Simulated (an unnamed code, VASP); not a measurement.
# Cross-check of InP between VASP and the unnamed code, part 2 of 2

Aim: how closely do two programs agree when they are given the same cell, functional and k mesh? The structure shown is the end of the unnamed-code relaxation below.

VASP 6.6.1 and the unnamed code.

So far. Step 3 (VASP: single point, LDA, pair 1): The run ends at a pressure of 2.33 GPa, with forces up to 5.0e-4 eV/Å.

## 6. VASP: single point, LDA, pair 2 (continued)

Level of this step: LDA; plane waves and PAW (In_d, P) (VASP).

Numbers of over 12 decimals in the logs are rounded to 6 here.

OUTCAR, selected parts (step 6):

```text
  Total       -1.2359586     -1.2359586     -1.2401810      0.0000000      0.0000000      0.0000000
  in kB      -19.4469394    -19.4469394    -19.5133746      0.0000000      0.0000000      0.0000000
  external PRESSURE =     -19.4690845 kB  Pullay stress =       0.0000000 kB

 POSITION                                       TOTAL-FORCE (eV/Angst)
 -----------------------------------------------------------------------------------
      2.07625      1.19872      3.41082         0.000000      0.000000      0.000235
      0.00000      2.39745      0.00139         0.000000     -0.000000      0.000235
      2.07625      1.19872      5.96513        -0.000000      0.000000     -0.000235
      0.00000      2.39745      2.55570         0.000000     -0.000000     -0.000235
 -----------------------------------------------------------------------------------
    total drift:                               -0.000000     -0.000000      0.000379

  FREE ENERGIE OF THE ION-ELECTRON SYSTEM (eV)
  ---------------------------------------------------
  free  energy   TOTEN  =       -19.3101845628 eV

  energy  without entropy=      -19.3101845628  energy(sigma->0) =      -19.31018456

[... 1 part as in an earlier step ...]

[... 2 further parts left out ...]
[key lines of the parts left out:]
E-fermi :   5.1820
```

The run ends at a pressure of -1.95 GPa, with forces up to 2.3e-4 eV/Å.

## 7. Comparison

The two programs side by side:

```
              quantity  unnamed  VASP  difference
        pressure (GPa)   -1.96  -1.95       -0.01
gap on the k mesh (eV)   0.479  0.508      -0.029
```

A gap on the mesh is an upper bound, since the band edges may lie between its points.

## 8. The unnamed code: relaxation, LDA

This run makes the geometry at which the two programs are then compared. The cell compared in this pair holds 104.79 Å³, against 101.83 Å³ for the pair before.

The structure compared here is the end of the unnamed-code relaxation.

input.yaml

```yaml
crystal:
  lattice:
    - [4.1916573673, -2.903e-07, 0.0]
    - [-2.0958284322, 3.6300819092, 0.0]
    - [0.0, 0.0, 6.8869942175]
  atoms:
    - { symbol: In, position: [0.6666666667, 0.3333333333, 0.5003283697] }
    - { symbol: In, position: [0.3333333333, 0.6666666667, 0.0003283697] }
    - { symbol: P, position: [0.6666666667, 0.3333333333, 0.8746726303] }
    - { symbol: P, position: [0.3333333333, 0.6666666667, 0.3746726303] }
kpoints:
  mp_grid: { grid: [12, 12, 6] }
hamiltonian:
  xc: lda
scf:
  occupations: { method: gaussian, width: 0.02 }
output:
  forces: true
  stress: true
  eigenvalues: true
relax:
  adjacent_minimum: "off"
  f_tol: 0.001
  max_steps: 60
  cell: { stress_tol: 0.02, fix: [volume] }
```

Run with:

```console
dft run input.yaml --threads 4 --pin off --max-ram 8192MiB --backend cpu --events-out ev --progress --plain --runs-dir out
```

Output:

```text
[...]
Crystal: 4 atoms, lattice volume = 104.793 Å³
Basis set: ecut = 420 eV, 2033 PW (Γ)
Bands: 22, of which v1, the nominal top of the filled ones, is band 18 counted from 1 (17 counted from 0)
Symmetry: 12 space group operations
[...]
k-points: 76 of 864 (time reversal used)
[...]
--- Relaxed structure (3 steps of the walk, 3 accepted, 1 SCFs on fresh bases) ---
[...]
cell:  # Å, volume = 104.7929 Å³
    - [4.193015, -2.9041878238549756e-7, 0]
    - [-2.096507, 3.631258, 0]
    - [0, 0.0, 6.882534]
  atoms:
    - { symbol: In, position: [0.666667, 0.333333, 0.500098] }
    - { symbol: In, position: [0.333333, 0.666667, 9.819635573619345e-5] }
    - { symbol: P, position: [0.666667, 0.333333, 0.874903] }
    - { symbol: P, position: [0.333333, 0.666667, 0.374903] }
[key lines of the parts left out:]
SCF converged after 5 iterations
Free energy (F): -12367.013295 eV
Fermi energy:    6.446045 eV
P = ⅓ Tr σ = -3.6125 GPa (-36.125 kbar)
```

The job ended after 9 s (4 threads of Intel Xeon Platinum 8559C (Emerald Rapids), shared host; peak memory 0.57 GiB).

## 9. VASP: single point, LDA, pair 3

The same cell, functional (in two slightly different forms), mesh and smearing now go to VASP, with its own data sets.

INCAR

```
SYSTEM = InP
PREC = Accurate
ENCUT = 500
EDIFF = 1E-06
NELM = 120
ISMEAR = 0
SIGMA = 0.02
LREAL = .FALSE.
ALGO = Normal
GGA = CA
NBANDS = 24
LORBIT = 11
LWAVE = .FALSE.
LCHARG = .FALSE.
ISIF = 2
LASPH = .TRUE.
GGA_COMPAT = .FALSE.
EFERMI = MIDGAP
KPAR = 2
```

POSCAR

```
InP
1.0
    4.1930153434     -0.0000002904      0.0000000000
   -2.0965074202      3.6312579511      0.0000000000
    0.0000000000      0.0000000000      6.8825340101
In P
2 2
Direct
    0.6666666667      0.3333333333      0.5000981964
    0.3333333333      0.6666666667      0.0000981964
    0.6666666667      0.3333333333      0.8749028036
    0.3333333333      0.6666666667      0.3749028036
```

KPOINTS

```
Automatic mesh
0
Gamma
12 12 6
0 0 0
```

Potentials, in the order of the species: In_d and P (LDA family, release 64).

Run with:

```console
mpirun -np 2 vasp_std
```

Output:

```text
[... set-up lines as in an earlier step ...]
 entering main loop
       N       E                     dE             d eps       ncg     rms          rms(c)
DAV:   1     0.293575579697E+03    0.29358E+03   -0.16599E+04  3648   0.167E+03
DAV:   2     0.915098192160E+01   -0.28442E+03   -0.27765E+03  3696   0.399E+02
DAV:   3    -0.189952242424E+02   -0.28146E+02   -0.27956E+02  4784   0.140E+02
DAV:   4    -0.200383840180E+02   -0.10432E+01   -0.10420E+01  4224   0.294E+01
[...]
DAV:  11    -0.192594296191E+02   -0.87443E-05   -0.31202E-04  5976   0.149E-01    0.109E-01
DAV:  12    -0.192594252927E+02    0.43263E-05   -0.22548E-05  4776   0.274E-02    0.336E-02
DAV:  13    -0.192594256512E+02   -0.35850E-06   -0.29744E-06  4040   0.777E-03
   1 F= -.19259426E+02 E0= -.19259426E+02  d E =-.154608E-37
```

Parts of OUTCAR (step 9):

```text
  Total       -2.3553794     -2.3553794     -2.3605184     -0.0000000      0.0000000     -0.0000000
  in kB      -36.0113624    -36.0113624    -36.0899332     -0.0000000      0.0000000     -0.0000000
  external PRESSURE =     -36.0375527 kB  Pullay stress =       0.0000000 kB

 POSITION                                       TOTAL-FORCE (eV/Angst)
 -----------------------------------------------------------------------------------
      2.09651      1.21042      3.44194         0.000000     -0.000000      0.000445
      0.00000      2.42084      0.00068        -0.000000      0.000000      0.000445
      2.09651      1.21042      6.02155        -0.000000      0.000000     -0.000445
      0.00000      2.42084      2.58028         0.000000     -0.000000     -0.000445
 -----------------------------------------------------------------------------------
    total drift:                               -0.000000      0.000000      0.000177

  FREE ENERGIE OF THE ION-ELECTRON SYSTEM (eV)
  ---------------------------------------------------
  free  energy   TOTEN  =       -19.2594256512 eV

  energy  without entropy=      -19.2594256512  energy(sigma->0) =      -19.25942565

[... 1 part as in an earlier step ...]

[... 2 further parts left out ...]
[key lines of the parts left out:]
E-fermi :   4.7932
```

The run ends at a pressure of -3.60 GPa, with forces up to 4.4e-4 eV/Å.

## 10. Side by side

Compared:

| quantity | unnamed code | VASP | difference |
| --- | --- | --- | --- |
| pressure (GPa) | -3.61 | -3.60 | -0.01 |
| gap on the k mesh (eV) | 0.322 | 0.351 | -0.029 |

A gap on the mesh is an upper bound, since the band edges may lie between its points.

## 11. Summary of results

| Property | Result |
| --- | --- |
| difference in gap on the k mesh (single point, LDA, pair 1) | -0.029 eV |
| difference in gap on the k mesh (single point, LDA, pair 2) | -0.029 eV |
| difference in gap on the k mesh (single point, LDA, pair 3) | -0.029 eV |

The difference in gap on the k mesh is -0.029 eV (single point, LDA, pair 2), within the 0.08 eV picked in this series as the mark of a large difference. 2 further pairs of this series are not shown here. Such differences can come from data sets, numerical settings and the points named under the comparisons, not from the functional's error against experiment.

[Lines on the potential files, build, host, timing and source positions are cut from VASP's logs without a mark.]

[Logs are printed without paths, hosts, clocks, repeated set-up lines and the standing remarks that a program may print on its own settings, such as how far it seeks lower states.]

[Hosts, paths, dates, database ids (printed as entryN), source tags and the programs' standing remarks are cut or masked in the printed files.]

[VASP runs that did not converge can be left out without a line of their own.]
